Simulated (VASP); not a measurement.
# VF3 (R-3c) in VASP: single point with r2SCAN

Aim: the single point of VF3 with r2SCAN.

Everything below comes from runs of VASP 6.6.1. Logs are shortened: lines on timing, memory, paths and dates and some standing lists are left out, and cuts for length are marked.

## Step 1: The cell of the first run

It takes space group R-3c (No. 167, trigonal). Conventional cell: a = 5.100 Å, b = 5.100 Å, c = 13.262 Å, α = 90.00°, β = 90.00°, γ = 120.00°. V (site symmetry -3) has 6 F at 1.91 Å within 2.5 Å. F (site symmetry 2) has 2 V at 1.91 Å within 2.5 Å.

## Step 2: Single point, r2SCAN, collinear spin, antiferromagnetic start

Contents of POSCAR:

```
VF3
1.0
    2.5501061400      1.4723014100      4.4205754500
   -2.5501061400      1.4723014100      4.4205754500
    0.0000000000     -2.9446127000      4.4205754500
V F
2 6
Direct
    0.0000000000      0.0000000000      0.0000000000
    0.5000000000      0.5000000000      0.5000000000
    0.6501000000      0.8499000000      0.2500000000
    0.2500000000      0.6501000000      0.8499000000
    0.8499000000      0.2500000000      0.6501000000
    0.3499000000      0.1501000000      0.7500000000
    0.7500000000      0.3499000000      0.1501000000
    0.1501000000      0.7500000000      0.3499000000
```

Contents of INCAR.step1:

```
PREC = Accurate
ENCUT = 520
ISMEAR = -1
SIGMA = 0.1
LREAL = F
LASPH = T
NELM = 150
ISPIN = 2
MAGMOM = 2 -2 0 0 0 0 0 0
LMAXMIX = 4
NBANDS = 48
GGA = PE
ALGO = Normal
EDIFF = 1E-4
LWAVE = T
LCHARG = F
```

Contents of INCAR.step2:

```
PREC = Accurate
ENCUT = 520
EDIFF = 1E-7
ISMEAR = -1
SIGMA = 0.1
LREAL = F
LASPH = T
NELM = 150
ALGO = Normal
ISIF = 2
LWAVE = F
LCHARG = F
ISPIN = 2
MAGMOM = 2 -2 0 0 0 0 0 0
LORBIT = 11
LMAXMIX = 4
METAGGA = R2SCAN
LMIXTAU = T
NBANDS = 48
ISTART = 1
```

Contents of KPOINTS:

```
regular mesh
0
Gamma
  4 4 4
```

Potentials or basis: VASP PAW PBE potentials, release 64 (V_sv, F).

The run is started by

```sh
> cat potpaw_PBE.64/V_sv/POTCAR potpaw_PBE.64/F/POTCAR > POTCAR
> cp INCAR.step1 INCAR
> mpirun -np 1 vasp_std > vasp.out
> cp INCAR.step2 INCAR
> mpirun -np 1 vasp_std > vasp.out
```

OUTCAR:

```text
PREC = Accurate
   ENCUT = 520
   EDIFF = 1E-7
   ISMEAR = -1
   LREAL = F
   LASPH = T
   NELM = 150
   ISIF = 2
   ISPIN = 2
   LORBIT = 11
   METAGGA = R2SCAN
   ISTART = 1

 ion  position               nearest neighbor table
   1  0.000  0.000  0.000-   3 1.91   6 1.91   4 1.91   7 1.91   5 1.91   8 1.91
   2  0.500  0.500  0.500-   3 1.91   6 1.91   5 1.91   8 1.91   7 1.91   4 1.91
   3  0.650  0.850  0.250-   1 1.91   2 1.91
   4  0.250  0.650  0.850-   1 1.91   2 1.91
   5  0.850  0.250  0.650-   2 1.91   1 1.91
   6  0.350  0.150  0.750-   1 1.91   2 1.91
   7  0.750  0.350  0.150-   1 1.91   2 1.91
   8  0.150  0.750  0.350-   2 1.91   1 1.91

  LATTYP: Found a trigonal (rhomboedric) cell.
 ALAT       =     5.3115157984
 COS(alpha) =     0.5389908403

  Lattice vectors:

 A1 = (   2.5501061400,   1.4723014100,   4.4205754500)
 A2 = (  -2.5501061400,   1.4723014100,   4.4205754500)
 A3 = (   0.0000000000,  -2.9446127000,   4.4205754500)

Analysis of symmetry for initial positions (statically):
=====================================================================
 Subroutine PRICEL returns:
 Original cell was already a primitive cell.

 Routine SETGRP: Setting up the symmetry group for a
 trigonal (rhombohedral) supercell.

 Subroutine GETGRP returns: Found 12 space group operations
 (whereof  6 operations were pure point group operations)
 out of a pool of 12 trial point group operations.

The static configuration has the point symmetry S_6 .
 The point group associated with its full space group is D_3d.

Analysis of symmetry for dynamics (positions and initial velocities):
=====================================================================
 Subroutine PRICEL returns:
 Original cell was already a primitive cell.

 Routine SETGRP: Setting up the symmetry group for a
 trigonal (rhombohedral) supercell.

 Subroutine GETGRP returns: Found 12 space group operations
 (whereof  6 operations were pure point group operations)
 out of a pool of 12 trial point group operations.

The dynamic configuration has the point symmetry S_6 .
 The point group associated with its full space group is D_3d.

Analysis of structural, dynamic, and magnetic symmetry:
=====================================================================
 Subroutine PRICEL returns:
 Original cell was already a primitive cell.

 Routine SETGRP: Setting up the symmetry group for a
 trigonal (rhombohedral) supercell.

 Subroutine GETGRP returns: Found 12 space group operations
 (whereof  6 operations were pure point group operations)
 out of a pool of 12 trial point group operations.

The overall configuration has the point symmetry S_6 .
 The point group associated with its full space group is D_3d.

 Subroutine INISYM returns: Found 12 space group operations
 (whereof  6 operations are pure point group operations),
 and found     1 'primitive' translations

----------------------------------------------------------------------------------------

                                     Primitive cell

  volume of cell :      99.5832

  direct lattice vectors                    reciprocal lattice vectors
     2.550106140  1.472301410  4.420575450     0.196070270  0.113201205  0.075405048
    -2.550106140  1.472301410  4.420575450    -0.196070270  0.113201205  0.075405048
     0.000000000 -2.944612700  4.420575450     0.000000000 -0.226402410  0.075404795

  length of vectors
     5.311515798  5.311515798  5.311518734     0.238629388  0.238629388  0.238629283

  position of ions in fractional coordinates (direct lattice)
     0.000000000  0.000000000  0.000000000
     0.500000000  0.500000000  0.500000000
[... 51 lines left out ...]
 -0.250000  0.250000  0.000000      6.000000
  0.500000  0.500000  0.000000      3.000000
  0.250000  0.250000  0.250000      2.000000
  0.500000  0.250000  0.250000      6.000000
 -0.250000  0.250000  0.250000      6.000000
  0.500000  0.500000  0.250000      6.000000
 -0.250000  0.500000  0.250000      6.000000
  0.500000  0.500000  0.500000      1.000000
   k-points           NKPTS =     13   k-points in BZ     NKDIM =     13   number of bands    NBANDS=     48
   number of dos      NEDOS =    301   number of ions     NIONS =      8
   total plane-waves  NPLWV =  64000
   dimension x,y,z NGX =    40 NGY =   40 NGZ =   40
   dimension x,y,z NGXF=    80 NGYF=   80 NGZF=   80
   ions per type =               2   6
   NGX,Y,Z   is equivalent  to a cutoff of  12.52, 12.52, 12.52 a.u.
   NGXF,Y,Z  is equivalent  to a cutoff of  25.04, 25.04, 25.04 a.u.
 SYSTEM =  unknown system
   PREC   = accura    normal or accurate (medium, high low for compatibility)
   ISTART =      1    job   : 0-new  1-cont  2-samecut
   ICHARG =      0    charge: 1-file 2-atom 10-const
   ISPIN  =      2    spin polarized calculation?
   LNONCOLLINEAR =      F non collinear calculations
   LSORBIT =      F    spin-orbit coupling
   LASPH  =      T    aspherical Exc in radial PAW
   ENCUT  =  520.0 eV  38.22 Ry    6.18 a.u.   9.88  9.88  9.88*2*pi/ulx,y,z
   NELM   =    150;   NELMIN=  2; NELMDL=  0     # of ELM steps
   EDIFF  = 0.1E-06   stopping-criterion for ELM
   LREAL  =      F    real-space projection
   EDIFFG = 0.1E-05   stopping-criterion for IOM
   NSW    =      0    number of steps for IOM
   IBRION =     -1    ionic relax: 0-MD 1-quasi-New 2-CG
   NFREE  =      0    steps in history (QN), initial steepest desc. (CG)
   ISIF   =      2    stress and relaxation
   ISYM   =      2    0-nonsym 1-usesym 2-fastsym
   POTIM  = 0.5000    time-step for ionic-motion
   TEBEG  =    0.0;   TEEND  =   0.0 temperature during run
   PSTRESS=    0.0 pullay stress
   NELECT =      68.0000    total number of electrons
   NUPDOWN=      -1.0000    fix difference up-down
   EMIN   =  10.00;   EMAX   =-10.00  energy-range for DOS
   EFERMI =   0.00;   METHOD = LEGACY
   ISMEAR =    -1;   SIGMA  =   0.10  broadening in eV -4-tet -1-fermi 0-gaus
   EFERMI_NEDOS =   21; number of points for ismear=-14 and -15
   IALGO  =     38    algorithm
   IMIX   =      4    mixing-type and parameters
     AMIX     =   0.40;   BMIX     =  1.00
     AMIX_MAG =   1.60;   BMIX_MAG =  1.00
  volume/ion in A,a.u.               =      12.45        84.00
  Fermi-wavevector in a.u.,A,eV,Ry     =   1.441614  2.724256 28.276339  2.078252
  Thomas-Fermi vector in A             =   2.560227
   LORBIT       =     11    0 simple, 1 ext, 2 COOP (PROOUT), +10 PAW based schemes
   METAGGA = R2SCAN    functional components
   LHFCALC =     F    Hartree Fock is set to
   AEXX    =    0.0000 exact exchange contribution
   IVDW    =     0    specifies the selected vdW correction
   LEPSILON=     F    determine dielectric tensor
   LRPA    =     F    only Hartree local field effects (RPA)
 spin polarized calculation
  energy-cutoff  :      520.00
  volume of cell :       99.58
 maximum number of plane-waves:      2711
   NGX = 19   NGY = 19   NGZ = 19

 number of electron      67.9999950 magnetization      -0.0000000

 number of electron      67.9999950 magnetization       0.0000000

 Free energy of the ion-electron system (eV)
  ---------------------------------------------------
  ext. energy  EPLUGINS =         0.00000000
  ---------------------------------------------------
  free energy    TOTEN  =       -72.81002449 eV

  energy without entropy =      -72.79618186  energy(sigma->0) =      -72.80310317

 E-fermi :   2.5744     XC(G=0): -10.2219

 val. band max:        2.0643884416   @ k =   0.5000   0.5000   0.5000
 cond. band min:       2.8490721940   @ k =   0.0000   0.0000   0.0000
 fundamental gap:      0.7846837524
 Fermi energy:         2.5744108733

 spin component 1

 k-point     1 :       0.0000    0.0000    0.0000
  band No.  band energies     occupation
      1     -65.8157      1.00000
      2     -63.6167      1.00000
      3     -38.7328      1.00000
      4     -38.6225      1.00000
      5     -38.6225      1.00000
      6     -37.0721      1.00000
[... 626 lines left out ...]
     45      14.6387      0.00000
     46      14.7694      0.00000
 Fermi energy:         2.5744108733

 spin component 2

 k-point     1 :       0.0000    0.0000    0.0000
  band No.  band energies     occupation
      1     -65.8157      1.00000
      2     -63.6167      1.00000
      3     -38.7328      1.00000
      4     -38.6225      1.00000
      5     -38.6225      1.00000
      6     -37.0721      1.00000
[... 626 lines left out ...]
     45      14.6387      0.00000
     46      14.7694      0.00000
 [bands above 46 left out]

------------------------ aborting loop because EDIFF is reached ----------------------------------------

  FORCE on cell =-STRESS in cart. coord.  units (eV):
  Direction    XX          YY          ZZ          XY          YZ          ZX
  --------------------------------------------------------------------------------------
  -------------------------------------------------------------------------------------
  Total        3.8875975      3.8875988      3.8603508     -0.0000000     -0.0000029     -0.0000000
  in kB       62.5469109     62.5469311     62.1085424     -0.0000000     -0.0000463     -0.0000000
  external PRESSURE =      62.4007948 kB  Pullay stress =       0.0000000 kB

 VOLUME and BASIS-vectors are now :
 -----------------------------------------------------------------------------
  energy-cutoff  :      520.00
  volume of cell :       99.58
      direct lattice vectors                 reciprocal lattice vectors
     2.550106140  1.472301410  4.420575450     0.196070270  0.113201205  0.075405048
    -2.550106140  1.472301410  4.420575450    -0.196070270  0.113201205  0.075405048
     0.000000000 -2.944612700  4.420575450     0.000000000 -0.226402410  0.075404795

 POSITION                                       TOTAL-FORCE (eV/Angst)
 -----------------------------------------------------------------------------------
      0.00000      0.00000      0.00000        -0.000000     -0.000000     -0.000000
      0.00000     -0.00000      6.63086        -0.000000      0.000000     -0.000000
     -0.50951      1.47230      7.73601        -0.300909     -0.000000      0.000000
     -1.02030     -1.17741      7.73601         0.150455     -0.260595     -0.000000
      1.52981     -0.29491      7.73601         0.150455      0.260595     -0.000000
      0.50951     -1.47231      5.52572         0.300909      0.000000     -0.000000
      1.02030      1.17740      5.52572        -0.150455      0.260595     -0.000000
     -1.52981      0.29490      5.52572        -0.150455     -0.260595     -0.000000
 -----------------------------------------------------------------------------------
    total drift:                               -0.000000      0.000000      0.000000

  FREE ENERGIE OF THE ION-ELECTRON SYSTEM (eV)
  ---------------------------------------------------
  free  energy   TOTEN  =       -72.8100244891 eV

  energy  without entropy=      -72.7961818593  energy(sigma->0) =      -72.80310317

 total charge

# of ion       s       p       d       tot
------------------------------------------
    1        2.201   6.234   2.883  11.319
    2        2.201   6.234   2.883  11.319
    3        1.742   4.423   0.000   6.164
    4        1.742   4.423   0.000   6.164
    5        1.742   4.423   0.000   6.164
    6        1.742   4.423   0.000   6.164
    7        1.742   4.423   0.000   6.164
    8        1.742   4.423   0.000   6.164
--------------------------------------------------
tot         14.852  39.005   5.766  59.623

 magnetization (x)

# of ion       s       p       d       tot
------------------------------------------
    1        0.010   0.010   1.785   1.805
    2       -0.010  -0.010  -1.785  -1.805
    3        0.000   0.000   0.000   0.000
    4        0.000   0.000   0.000   0.000
    5        0.000   0.000   0.000   0.000
    6        0.000   0.000   0.000   0.000
    7        0.000   0.000   0.000   0.000
    8        0.000   0.000   0.000   0.000
--------------------------------------------------
tot          0.000   0.000   0.000   0.000
```

Wall time 16 min (1 thread of Intel Xeon 8259CL, shared host); peak memory 0.36 GiB.

Results:

| Property | Result |
| --- | --- |
| Free energy | -72.8100 eV |
| Pressure | 6.2 GPa |
| Largest force | 0.301 eV/Å |
| Band gap on the k mesh | 0.78 eV (least direct gap 1.06 eV) |
| Net moment | 0.00 μB per cell |
| Site moments | V +1.80, -1.80; F +0.00 μB |
| Valence electrons inside the program's atomic spheres | V 11.32; F 6.16 |

Forces on the atoms (eV/Å):
```
V    0.000  0.000  0.000
V    0.000  0.000  0.000
F   -0.301  0.000  0.000
F    0.150 -0.261  0.000
F    0.150  0.261  0.000
F    0.301  0.000  0.000
F   -0.150  0.261  0.000
F   -0.150 -0.261  0.000
```

Caveat: the cell stands under pressure; semilocal functionals underestimate gaps, and a narrow one can read as zero; the PAW data sets were made with another functional, which shifts forces and pressure a little. r2SCAN opens gaps a little over a GGA but as a rule still falls short of measured ones.
